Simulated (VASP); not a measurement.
# Na2BrCl (R-3m) in VASP: single point with PBEsol

Aim: the single point of Na2BrCl with PBEsol.

Everything below comes from runs of VASP 6.6.1. Logs are shortened: lines on timing, memory, paths and dates and some standing lists are left out, and cuts for length are marked.

### 1 The cell of the first run

It takes space group R-3m (No. 166, trigonal). Conventional cell: a = 4.072 Å, b = 4.072 Å, c = 19.974 Å, α = 90.00°, β = 90.00°, γ = 120.00°. Na (site symmetry 3m) has 3 Cl at 2.83 Å and 3 Br at 2.93 Å within 3.7 Å. Within 3.9 Å of Br (site symmetry -3m) lie 6 Na at 2.93 Å. Cl (site symmetry -3m) has 6 Na at 2.83 Å within 3.7 Å.

### 2 Single point, PBEsol

POSCAR

```
Na2BrCl
1.0
    2.0360245000      1.1754992932      6.6581170000
   -2.0360245000      1.1754992932      6.6581170000
    0.0000000000     -2.3509985863      6.6581170000
Na Br Cl
2 1 1
Direct
    0.2541930000      0.2541930000      0.2541930000
    0.7458070000      0.7458070000      0.7458070000
    0.5000000000      0.5000000000      0.5000000000
    0.0000000000      0.0000000000      0.0000000000
```

INCAR.step1

```
PREC = Accurate
ENCUT = 400
EDIFF = 1E-6
ISMEAR = 0
SIGMA = 0.01
LREAL = False
LASPH = True
NELM = 120
ALGO = Normal
ISIF = 2
LWAVE = False
LCHARG = True
GGA = PS
NBANDS = 22
GGA_COMPAT = False
NEDOS = 2001
LORBIT = 11
```

KPOINTS.step1

```
regular mesh
0
Gamma
  6 6 6
```

INCAR.step2

```
PREC = Accurate
ENCUT = 400
EDIFF = 1E-6
ISMEAR = -5
SIGMA = 0.01
LREAL = False
LASPH = True
NELM = 120
ALGO = Normal
ISIF = 2
LWAVE = False
LCHARG = False
GGA = PS
LORBIT = 10
NBANDS = 22
NEDOS = 2001
ICHARG = 11
GGA_COMPAT = False
```

KPOINTS.step2

```
regular mesh
0
Gamma
  9 9 9
```

Potentials or basis: VASP PAW PBE potentials, release 64 (Na_pv, Br, Cl).

Started as:

```bash
$ cat potpaw_PBE.64/Na_pv/POTCAR potpaw_PBE.64/Br/POTCAR potpaw_PBE.64/Cl/POTCAR > POTCAR
$ cp INCAR.step1 INCAR
$ cp KPOINTS.step1 KPOINTS
$ mpirun -np 1 vasp_std > vasp.out
$ cp INCAR.step2 INCAR
$ cp KPOINTS.step2 KPOINTS
$ mpirun -np 1 vasp_std > vasp.out
```

OUTCAR:

```text
PREC = Accurate
   ENCUT = 400
   EDIFF = 1E-6
   ISMEAR = -5
   LREAL = False
   LASPH = True
   NELM = 120
   ISIF = 2
   GGA = PS
   LORBIT = 10
   ICHARG = 11

 ion  position               nearest neighbor table
   1  0.254  0.254  0.254-
   2  0.746  0.746  0.746-
   3  0.500  0.500  0.500-
   4  0.000  0.000  0.000-

  LATTYP: Found a trigonal (rhomboedric) cell.
 ALAT       =     7.0609996699
 COS(alpha) =     0.8337109652

  Lattice vectors:

 A1 = (   2.0360245000,   1.1754992932,   6.6581170000)
 A2 = (  -2.0360245000,   1.1754992932,   6.6581170000)
 A3 = (   0.0000000000,  -2.3509985863,   6.6581170000)

Analysis of symmetry for initial positions (statically):
=====================================================================
 Subroutine PRICEL returns:
 Original cell was already a primitive cell.

 Routine SETGRP: Setting up the symmetry group for a
 trigonal (rhombohedral) supercell.

 Subroutine GETGRP returns: Found 12 space group operations
 (whereof 12 operations were pure point group operations)
 out of a pool of 12 trial point group operations.

The static configuration has the point symmetry D_3d.

Analysis of symmetry for dynamics (positions and initial velocities):
=====================================================================
 Subroutine PRICEL returns:
 Original cell was already a primitive cell.

 Routine SETGRP: Setting up the symmetry group for a
 trigonal (rhombohedral) supercell.

 Subroutine GETGRP returns: Found 12 space group operations
 (whereof 12 operations were pure point group operations)
 out of a pool of 12 trial point group operations.

The dynamic configuration has the point symmetry D_3d.

 Subroutine INISYM returns: Found 12 space group operations
 (whereof 12 operations are pure point group operations),
 and found     1 'primitive' translations

----------------------------------------------------------------------------------------

                                     Primitive cell

  volume of cell :      95.6110

  direct lattice vectors                    reciprocal lattice vectors
[... 95 lines left out ...]
   EDIFFG = 0.1E-04   stopping-criterion for IOM
   NSW    =      0    number of steps for IOM
   IBRION =     -1    ionic relax: 0-MD 1-quasi-New 2-CG
   NFREE  =      0    steps in history (QN), initial steepest desc. (CG)
   ISIF   =      2    stress and relaxation
   ISYM   =      2    0-nonsym 1-usesym 2-fastsym
   POTIM  = 0.5000    time-step for ionic-motion
   TEBEG  =    0.0;   TEEND  =   0.0 temperature during run
   PSTRESS=    0.0 pullay stress
   NELECT =      28.0000    total number of electrons
   NUPDOWN=      -1.0000    fix difference up-down
   EMIN   =  10.00;   EMAX   =-10.00  energy-range for DOS
   EFERMI =   0.00;   METHOD = LEGACY
   ISMEAR =    -5;   SIGMA  =   0.01  broadening in eV -4-tet -1-fermi 0-gaus
   EFERMI_NEDOS =   21; number of points for ismear=-14 and -15
   IALGO  =     38    algorithm
   IMIX   =      4    mixing-type and parameters
     AMIX     =   0.40;   BMIX     =  1.00
     AMIX_MAG =   1.60;   BMIX_MAG =  1.00
  volume/ion in A,a.u.               =      23.90       161.30
  Fermi-wavevector in a.u.,A,eV,Ry     =   1.087155  2.054425 16.080809  1.181906
  Thomas-Fermi vector in A             =   2.223308
   LORBIT       =     10    0 simple, 1 ext, 2 COOP (PROOUT), +10 PAW based schemes
   GGA     = PS    functional components
   LHFCALC =     F    Hartree Fock is set to
   AEXX    =    0.0000 exact exchange contribution
   IVDW    =     0    specifies the selected vdW correction
   LEPSILON=     F    determine dielectric tensor
   LRPA    =     F    only Hartree local field effects (RPA)
 non-spin polarized calculation
 Fermi weights with tetrahedron method with Bloechl corrections
  energy-cutoff  :      400.00
  volume of cell :       95.61
 maximum number of plane-waves:      1762
 NGX is ok and might be reduce to    48

 number of electron      28.0000006 magnetization

 Free energy of the ion-electron system (eV)
  ---------------------------------------------------
  ext. energy  EPLUGINS =         0.00000000
  ---------------------------------------------------
  free energy    TOTEN  =       -13.35008928 eV

  energy without entropy =      -13.35008928  energy(sigma->0) =      -13.35008928

 E-fermi :  -0.3231     XC(G=0):  -8.3214

 val. band max:       -0.3356174856   @ k =   0.0000   0.0000   0.0000
 cond. band min:       3.8327450292   @ k =   0.0000   0.0000   0.0000
 fundamental gap:      4.1683625148
 Fermi energy:        -0.3231235394

 k-point     1 :       0.0000    0.0000    0.0000
  band No.  band energies     occupation
      1     -21.6935      2.00000
      2     -21.6698      2.00000
      3     -21.6698      2.00000
      4     -21.6683      2.00000
      5     -21.6680      2.00000
      6     -21.6680      2.00000
[... 589 lines left out ...]
     21      10.4119      0.00000
     22      12.9438      0.00000

 [... further k-points ...]

------------------------ aborting loop because EDIFF is reached ----------------------------------------

  FORCE on cell =-STRESS in cart. coord.  units (eV):
  Direction    XX          YY          ZZ          XY          YZ          ZX
  --------------------------------------------------------------------------------------
  -------------------------------------------------------------------------------------
  Total       -0.0446253     -0.0446253     -0.0468707      0.0000000     -0.0000000     -0.0000000
  in kB       -0.7477969     -0.7477969     -0.7854236      0.0000000     -0.0000000     -0.0000000
  external PRESSURE =      -0.7603391 kB  Pullay stress =       0.0000000 kB

 VOLUME and BASIS-vectors are now :
 -----------------------------------------------------------------------------
  energy-cutoff  :      400.00
  volume of cell :       95.61
      direct lattice vectors                 reciprocal lattice vectors
     2.036024500  1.175499293  6.658117000     0.245576613  0.141783723  0.050064205
    -2.036024500  1.175499293  6.658117000    -0.245576613  0.141783723  0.050064205
     0.000000000 -2.350998586  6.658117000     0.000000000 -0.283567447  0.050064205

 POSITION                                       TOTAL-FORCE (eV/Angst)
 -----------------------------------------------------------------------------------
      0.00000      0.00000      5.07734         0.000000      0.000000      0.007646
      0.00000      0.00000     14.89701         0.000000     -0.000000     -0.007646
      0.00000      0.00000      9.98718        -0.000000      0.000000     -0.000000
      0.00000      0.00000      0.00000         0.000000      0.000000     -0.000000
 -----------------------------------------------------------------------------------
    total drift:                                0.000000      0.000000     -0.000000

  FREE ENERGIE OF THE ION-ELECTRON SYSTEM (eV)
  ---------------------------------------------------
  free  energy   TOTEN  =       -13.3500892760 eV

  energy  without entropy=      -13.3500892760  energy(sigma->0) =      -13.35008928

 total charge

# of ion       s       p       d       tot
------------------------------------------
    1        0.045   5.981   0.000   6.026
    2        0.045   5.981   0.000   6.026
    3        1.592   3.301   0.002   4.896
    4        1.578   3.547   0.000   5.125
--------------------------------------------------
tot          3.260  18.811   0.002  22.073
```

OSZICAR.step1:

```text
N       E                     dE             d eps       ncg     rms          rms(c)
DAV:   1     0.227733642142E+03    0.22773E+03   -0.11866E+04  1422   0.107E+03
DAV:   2     0.630749227324E+01   -0.22143E+03   -0.21136E+03  1616   0.310E+02
DAV:   3    -0.131677910152E+02   -0.19475E+02   -0.19343E+02  1714   0.961E+01
DAV:   4    -0.136193089355E+02   -0.45152E+00   -0.45099E+00  1644   0.163E+01
DAV:   5    -0.136295107558E+02   -0.10202E-01   -0.10201E-01  1884   0.237E+00    0.245E+00
DAV:   6    -0.133671007662E+02    0.26241E+00   -0.45382E-01  1652   0.396E+00    0.162E+00
DAV:   7    -0.133443079874E+02    0.22793E-01   -0.12378E-01  1868   0.194E+00    0.108E+00
DAV:   8    -0.133501490602E+02   -0.58411E-02   -0.15249E-02  1594   0.978E-01    0.321E-01
DAV:   9    -0.133498377131E+02    0.31135E-03   -0.78862E-04  1702   0.202E-01    0.116E-01
DAV:  10    -0.133499829782E+02   -0.14527E-03   -0.46559E-04  1624   0.117E-01    0.254E-02
DAV:  11    -0.133499791803E+02    0.37979E-05   -0.31955E-05  1724   0.367E-02    0.225E-02
DAV:  12    -0.133499764444E+02    0.27360E-05   -0.11531E-05  1698   0.177E-02    0.815E-03
DAV:  13    -0.133499760534E+02    0.39093E-06   -0.72004E-06  1700   0.165E-02
   1 F= -.13349976E+02 E0= -.13349976E+02  d E =-.964814E-14
```

It took 3.5 min on 1 thread of Intel Xeon Platinum 8488C (Sapphire Rapids), shared host; peak memory 0.36 GiB.

Results:

| Quantity | Value |
| --- | --- |
| Valence electrons inside the program's atomic spheres | Na 6.03; Br 4.90; Cl 5.12 |

Caveat: the PAW data sets were made with another functional, which shifts forces and pressure a little.
